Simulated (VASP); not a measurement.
Energy against volume of Cu3Au (L1_2). Calculation: PBE GGA with D3 dispersion (zero damping), VASP's PBE PAW potentials (set 64) (plane waves; VASP).

```csv
V (Å³/atom),E (eV/atom)
12.120,-4.24628
12.507,-4.26652
12.894,-4.27305
13.281,-4.26812
13.667,-4.25373
```

Fit a third-order Birch-Murnaghan equation of state.

| Quantity | Result |
|---|---|
| volume per atom | 12.91 Å^3/atom |
| bulk modulus | 156 GPa |
| pressure derivative of the bulk modulus | 5.18 |
| lattice constant a | 3.724 Å |

Measured: a 3.750 Å (computed value off by -0.7 %), as given by Niraj K. Nepal et al., Physical Review B (2019), arXiv:1905.09348. The calculation is for a static lattice, while the measured a holds thermal and zero-point effects, which are part of the difference.

The compound is Cu3Au in the L1_2 structure. It was relaxed first.
